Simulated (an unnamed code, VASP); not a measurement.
**BeF2 (I-43m): VASP beside the unnamed code**

Aim: how closely do two programs agree when they are given the same cell, functional and k mesh? The two relaxations start from unlike cells of this crystal (the structure described is the unnamed code's start), so only their ends are compared.

Method: plane waves, with VASP 6.6.1 beside it; PBE, in the unnamed code.

## (1) Set-up

Symmetry: I-43m, No. 217, cubic system. Conventional cell: a = 8.286 Å, b = 8.286 Å, c = 8.286 Å, α = 90.00°, β = 90.00°, γ = 90.00°. Nearest to Be lie 4 F at 1.55 Å. F has 2 Be at 1.55 Å nearest. Farther neighbours and most contacts between anions are not listed.

## (2) VASP: relaxation of cell and atoms, PBE

The relaxed volume is the usual yardstick between codes: in a stiff, nearly cubic crystal its relative difference is about their pressure difference at one cell divided by the bulk modulus.

Lines of VASP's logs that name or quote its potential files are left out.

The input, INCAR:

```
SYSTEM = BeF2
PREC = Accurate
ENCUT = 600
EDIFF = 1E-07
NELM = 120
ISMEAR = -1
SIGMA = 0.01
LREAL = .FALSE.
ALGO = Normal
GGA = PE
NBANDS = 66
LORBIT = 11
LWAVE = .FALSE.
LCHARG = .FALSE.
ISIF = 3
IBRION = 2
NSW = 80
EDIFFG = -0.005
LASPH = .TRUE.
GGA_COMPAT = .FALSE.
NELMIN = 4
EFERMI = MIDGAP
KPAR = 4
```

The input, POSCAR:

```
BeF2
1.0
   -4.2316317749      4.2316317749      4.2316317749
    4.2316317749     -4.2316317749      4.2316317749
    4.2316317749      4.2316317749     -4.2316317749
Be F
6 12
Direct
    0.2500000603      0.5000000000      0.7500000603
    0.7500000603      0.2500000603      0.5000000000
    0.5000000000      0.2500000603      0.7500000603
    0.2500000603      0.7500000603      0.5000000000
    0.7500000603      0.5000000000      0.2500000603
    0.5000000000      0.7500000603      0.2500000603
    0.2884035301      0.6897842166      0.6897842166
    0.0000001207      0.5986193135      0.3102159040
    0.7115967113      0.4013808072      0.4013808072
    0.5986193135      0.3102159040      0.0000001207
    0.6897842166      0.6897842166      0.2884035301
    0.3102159040      0.5986193135      0.0000001207
    0.3102159040      0.0000001207      0.5986193135
    0.5986193135      0.0000001207      0.3102159040
    0.6897842166      0.2884035301      0.6897842166
    0.4013808072      0.4013808072      0.7115967113
    0.4013808072      0.7115967113      0.4013808072
    0.0000001207      0.3102159040      0.5986193135
```

The input, KPOINTS:

```
Automatic mesh
0
Gamma
5 5 5
0 0 0
```

The projector-augmented-wave data sets are Be and F (PBE family, release 64).

Run with:

```bash
mpirun -np 4 vasp_std
```

Numbers of over 12 decimals in the logs are rounded to 6 here.

What it wrote:

```text
[banner, memory and clock lines left out]
running    4 mpi-ranks, on    1 nodes
 distrk:  each k-point on    1 cores,    4 groups
 distr:  one band on    1 cores,    1 groups

 POSCAR found type information on POSCAR BeF
 POSCAR found :  2 types and      18 ions
|                                                                             |
|               ----> ADVICE to this user running VASP <----                  |
|                                                                             |
|     You have a (more or less) 'large supercell' and for larger cells it     |
|     might be more efficient to use real-space projection operators.         |
|     Therefore, try LREAL= Auto in the INCAR file.                           |
|     Mind: For very accurate calculation, you might also keep the            |
|     reciprocal projection scheme (i.e. LREAL=.FALSE.).                      |
|                                                                             |

 LDA part: xc-table for (Slater+PW92), standard interpolation
 POSCAR, INCAR and KPOINTS ok, starting setup
 FFT: planning ... GRIDC
 FFT: planning ... GRID_SOFT
 FFT: planning ... GRID
 WAVECAR not read
 entering main loop
       N       E                     dE             d eps       ncg     rms          rms(c)
DAV:   1     0.803897558813E+03    0.80390E+03   -0.54079E+04  1344   0.147E+03
DAV:   2    -0.423896364377E+02   -0.84629E+03   -0.81856E+03  1588   0.359E+02
DAV:   3    -0.108654299254E+03   -0.66265E+02   -0.65958E+02  1600   0.106E+02
DAV:   4    -0.109523254080E+03   -0.86895E+00   -0.86803E+00  1560   0.146E+01
DAV:   5    -0.109534556862E+03   -0.11303E-01   -0.11300E-01  1600   0.160E+00    0.160E+01
DAV:   6    -0.103151175832E+03    0.63834E+01   -0.24476E+01  1462   0.205E+01    0.517E+00
DAV:   7    -0.103054548763E+03    0.96627E-01   -0.36641E-01  1560   0.237E+00    0.325E+00
DAV:   8    -0.102998818899E+03    0.55730E-01   -0.23061E-01  1560   0.240E+00    0.356E-01
DAV:   9    -0.103004492613E+03   -0.56737E-02   -0.26842E-02  1496   0.634E-01    0.275E-01
DAV:  10    -0.103007759776E+03   -0.32672E-02   -0.60783E-03  1456   0.351E-01    0.628E-02
DAV:  11    -0.103009536836E+03   -0.17771E-02   -0.38114E-04  1456   0.901E-02    0.300E-02
DAV:  12    -0.103009585101E+03   -0.48265E-04   -0.35631E-05  1520   0.302E-02    0.763E-03
DAV:  13    -0.103009625643E+03   -0.40541E-04   -0.61816E-06  1448   0.112E-02    0.155E-03
DAV:  14    -0.103009627278E+03   -0.16350E-05   -0.49810E-07  1304   0.319E-03    0.561E-04
DAV:  15    -0.103009628025E+03   -0.74698E-06   -0.71576E-08  1030   0.115E-03    0.402E-04
DAV:  16    -0.103009628148E+03   -0.12308E-06   -0.21236E-08  1008   0.573E-04    0.491E-05
DAV:  17    -0.103009628139E+03    0.85893E-08   -0.30632E-09  1062   0.249E-04
   1 F= -.10300963E+03 E0= -.10300963E+03  d E =-.103010E+03
 curvature:   0.00 expect dE= 0.000E+00 dE for cont linesearch  0.000E+00
 trial: gam= 0.00000 g(F)=  0.118E-04 g(S)=  0.681E-04 ort = 0.000E+00 (trialstep = 0.100E+01)
 search vector abs. value=  0.799E-04
 bond charge predicted
       N       E                     dE             d eps       ncg     rms          rms(c)
DAV:   1    -0.103010191524E+03   -0.56338E-03   -0.13979E-02  1422   0.593E-01    0.182E-01
DAV:   2    -0.103009677606E+03    0.51392E-03   -0.19726E-03  1452   0.197E-01    0.298E-02
DAV:   3    -0.103009669351E+03    0.82542E-05   -0.37896E-05  1488   0.270E-02    0.107E-02
DAV:   4    -0.103009667493E+03    0.18588E-05   -0.39145E-06  1414   0.109E-02    0.306E-03
DAV:   5    -0.103009668024E+03   -0.53171E-06   -0.52266E-07  1464   0.305E-03    0.641E-04
DAV:   6    -0.103009668574E+03   -0.54976E-06   -0.12540E-08   956   0.599E-04    0.241E-04
DAV:   7    -0.103009668745E+03   -0.17107E-06   -0.11253E-08  1000   0.483E-04    0.124E-04
DAV:   8    -0.103009668674E+03    0.71554E-07   -0.20485E-09   968   0.220E-04
   2 F= -.10300967E+03 E0= -.10300967E+03  d E =-.405343E-04
 trial-energy change:   -0.000041  1 .order   -0.000039   -0.000080    0.000001
 step:   0.9888(harm=  0.9879)  dis= 0.00015  next Energy=  -103.009669 (dE=-0.405E-04)
 reached required accuracy - stopping structural energy minimisation
```

Parts of OUTCAR (step 2):

```text
ion  position               nearest neighbor table
   1  0.250  0.500  0.750-  18 1.56  16 1.56   7 1.56  12 1.56
   2  0.750  0.250  0.500-  14 1.56   9 1.56  15 1.56  18 1.56
   3  0.500  0.250  0.750-  13 1.56  16 1.56  15 1.56  10 1.56
   4  0.250  0.750  0.500-   8 1.56  17 1.56   7 1.56  13 1.56
   5  0.750  0.500  0.250-  10 1.56   9 1.56  11 1.56   8 1.56
   6  0.500  0.750  0.250-  12 1.56  17 1.56  11 1.56  14 1.56
   7  0.288  0.690  0.690-   1 1.56   4 1.56
   8  0.000  0.599  0.310-   4 1.56   5 1.56
   9  0.712  0.401  0.401-   2 1.56   5 1.56
  10  0.599  0.310  0.000-   5 1.56   3 1.56
  11  0.690  0.690  0.288-   5 1.56   6 1.56
  12  0.310  0.599  0.000-   6 1.56   1 1.56
  13  0.310  0.000  0.599-   3 1.56   4 1.56
  14  0.599  0.000  0.310-   2 1.56   6 1.56
  15  0.690  0.288  0.690-   2 1.56   3 1.56
  16  0.401  0.401  0.712-   1 1.56   3 1.56
  17  0.401  0.712  0.401-   4 1.56   6 1.56
  18  0.000  0.310  0.599-   1 1.56   2 1.56

  LATTYP: Found a body centered cubic cell.
 ALAT       =     8.4632635498

 Subroutine GETGRP returns: Found 24 space group operations
 (whereof 24 operations were pure point group operations)

The static configuration has the point symmetry T_d .

 Found     10 irreducible k-points:

   k-points           NKPTS =     10   k-points in BZ     NKDIM =     10   number of bands    NBANDS=     66

   dimension x,y,z NGX =    60 NGY =   60 NGZ =   60
   dimension x,y,z NGXF=   120 NGYF=  120 NGZF=  120

   ENCUT  =  600.0 eV  44.10 Ry    6.64 a.u.  14.64 14.64 14.64*2*pi/ulx,y,z

   NELECT =      96.0000    total number of electrons

 k-points in reciprocal lattice and weights: Automatic mesh
   0.00000000  0.00000000  0.00000000       0.008
   0.20000000  0.00000000  0.00000000       0.096
   0.40000000  0.00000000  0.00000000       0.096
   0.20000000  0.20000000  0.00000000       0.192
   0.40000000  0.20000000  0.00000000       0.192
   0.20000000  0.20000000  0.20000000       0.064
  -0.20000000  0.20000000  0.20000000       0.048
  -0.40000000  0.40000000  0.20000000       0.192
  -0.40000000 -0.40000000  0.20000000       0.064
  -0.40000000  0.40000000  0.40000000       0.048

 average (electrostatic) potential at core
       1 -40.7807       2 -40.7807       3 -40.7807       4 -40.7807       5 -40.7807
       6 -40.7807       7 -81.6774       8 -81.6774       9 -81.6774      10 -81.6774
      11 -81.6774      12 -81.6774      13 -81.6774      14 -81.6774      15 -81.6774
      16 -81.6774      17 -81.6774      18 -81.6774

 E-fermi :  -1.4330

 k-point     1 :       0.0000    0.0000    0.0000
  band No.  band energies     occupation
    ...
     44      -5.7244      2.00000
     45      -5.5445      2.00000
     46      -5.5377      2.00000
     47      -5.5377      2.00000
     48      -5.5377      2.00000
     49       2.5896      0.00000
     50       6.1559      0.00000
     51       6.1559      0.00000
     52       6.1559      0.00000
     53       6.8556      0.00000
    ...

 k-point     2 :       0.2000    0.0000    0.0000
  band No.  band energies     occupation
    ...
     44      -5.7227      2.00000
     45      -5.6009      2.00000
     46      -5.5386      2.00000
     47      -5.5354      2.00000
     48      -5.4932      2.00000
     49       2.8077      0.00000
     50       5.4158      0.00000
     51       5.9059      0.00000
     52       6.0320      0.00000
     53       6.3967      0.00000
    ...

 k-point     3 :       0.4000    0.0000    0.0000
  band No.  band energies     occupation
    ...
     44      -5.7186      2.00000
     45      -5.6417      2.00000
     46      -5.5350      2.00000
     47      -5.5332      2.00000
     48      -5.4752      2.00000
     49       3.4199      0.00000
     50       4.3380      0.00000
     51       5.6835      0.00000
     52       5.8715      0.00000
     53       6.0838      0.00000
    ...

  Total        0.0022683      0.0022683      0.0022683     -0.0000000      0.0000000      0.0000000
  in kB        0.0119992      0.0119992      0.0119992     -0.0000000      0.0000000      0.0000000
  external PRESSURE =       0.0119992 kB  Pullay stress =       0.0000000 kB

  energy-cutoff  :      600.00
  volume of cell :      302.87
      direct lattice vectors                 reciprocal lattice vectors
    -4.230588099  4.230588099  4.230588099     0.000000000  0.118186878  0.118186878
     4.230588099 -4.230588099  4.230588099     0.118186878  0.000000000  0.118186878
     4.230588099  4.230588099 -4.230588099     0.118186878  0.118186878  0.000000000

 POSITION                                       TOTAL-FORCE (eV/Angst)
 -----------------------------------------------------------------------------------
      4.23059      2.11529      0.00000        -0.000000      0.000000      0.000000
      0.00000      4.23059      2.11529         0.000000      0.000000      0.000000
      2.11529      4.23059      0.00000        -0.000000      0.000000      0.000000
      4.23059      0.00000      2.11529        -0.000000      0.000000      0.000000
      0.00000      2.11529      4.23059         0.000000      0.000000      0.000000
      2.11529      0.00000      4.23059         0.000000      0.000000      0.000000
      4.61621      1.21997      1.21997         0.002467     -0.000735     -0.000735
      3.84497     -1.21997      1.21997        -0.002467      0.000735     -0.000735
      0.38562      3.01062      3.01062         0.002467      0.000735      0.000735
     -1.21997      1.21997      3.84497         0.000735     -0.000735     -0.002467
      1.21997      1.21997      4.61621        -0.000735     -0.000735      0.002467
      1.21997     -1.21997      3.84497        -0.000735      0.000735     -0.002467
      1.21997      3.84497     -1.21997        -0.000735     -0.002467      0.000735
     -1.21997      3.84497      1.21997         0.000735     -0.002467     -0.000735
      1.21997      4.61621      1.21997        -0.000735      0.002467     -0.000735
      3.01062      3.01062      0.38562         0.000735      0.000735      0.002467
      3.01062      0.38562      3.01062         0.000735      0.002467      0.000735
      3.84497      1.21997     -1.21997        -0.002467     -0.000735      0.000735
 -----------------------------------------------------------------------------------
    total drift:                               -0.007515     -0.007515     -0.007514

  FREE ENERGIE OF THE ION-ELECTRON SYSTEM (eV)
  ---------------------------------------------------
  free  energy   TOTEN  =      -103.0096686735 eV

  energy  without entropy=     -103.0096686735  energy(sigma->0) =     -103.00966867

 reached required accuracy - stopping structural energy minimisation

 total charge
# of ion       s       p       d       tot
------------------------------------------
    1        0.410   0.790   0.000   1.200
    2        0.410   0.790   0.000   1.200
    3        0.410   0.790   0.000   1.200
    4        0.410   0.790   0.000   1.200
    5        0.410   0.790   0.000   1.200
    6        0.410   0.790   0.000   1.200
    7        1.726   4.460   0.000   6.185
    8        1.726   4.460   0.000   6.185
    9        1.726   4.460   0.000   6.185
   10        1.726   4.460   0.000   6.185
   11        1.726   4.460   0.000   6.185
   12        1.726   4.460   0.000   6.185
   13        1.726   4.460   0.000   6.185
   14        1.726   4.460   0.000   6.185
   15        1.726   4.460   0.000   6.185
   16        1.726   4.460   0.000   6.185
   17        1.726   4.460   0.000   6.185
   18        1.726   4.460   0.000   6.185
--------------------------------------------------
tot         23.167  58.253   0.000  81.419

[... 3 further parts left out ...]
```

CONTCAR:

```
BeF2
   1.00000000000000
    -4.2305880991102898    4.2305880991102898    4.2305880991102898
     4.2305880991102898   -4.2305880991102898    4.2305880991102898
     4.2305880991102898    4.2305880991102898   -4.2305880991102898
  Be              F
     6    12
Direct
     0.2500000603000032    0.5000000000000000    0.7500000603000032
     0.7500000603000032    0.2500000603000032    0.5000000000000000
     0.5000000000000000    0.2500000603000032    0.7500000603000032
     0.2500000603000032    0.7500000603000032    0.5000000000000000
     0.7500000603000032    0.5000000000000000    0.2500000603000032
     0.5000000000000000    0.7500000603000032    0.2500000603000032
     0.2883687179841173    0.6897592450403510    0.6897592450403510
     0.0000001207000011    0.5986094729437733    0.3102408755596553
     0.7116315234158778    0.4013906477562277    0.4013906477562277
     0.5986094729437733    0.3102408755596553    0.0000001207000011
     0.6897592450403510    0.6897592450403510    0.2883687179841173
     0.3102408755596553    0.5986094729437733    0.0000001207000011
     0.3102408755596553    0.0000001207000011    0.5986094729437733
     0.5986094729437733    0.0000001207000011    0.3102408755596553
     0.6897592450403510    0.2883687179841173    0.6897592450403510
     0.4013906477562277    0.4013906477562277    0.7116315234158778
     0.4013906477562277    0.7116315234158778    0.4013906477562277
     0.0000001207000011    0.3102408755596553    0.5986094729437733
```

The run keeps the 24 symmetry operations of its start, so it cannot find a distortion of lower symmetry.

[end of part 1 of 2]

[Lines on the potential files, build, host, timing and source positions are cut from VASP's logs without a mark.]

[Logs are printed without paths, hosts, clocks, repeated set-up lines and the standing remarks that a program may print on its own settings, such as how far it seeks lower states.]

[Hosts, paths, dates, database ids (printed as entryN), source tags and the programs' standing remarks are cut or masked in the printed files.]

[VASP runs that did not converge can be left out without a line of their own.]
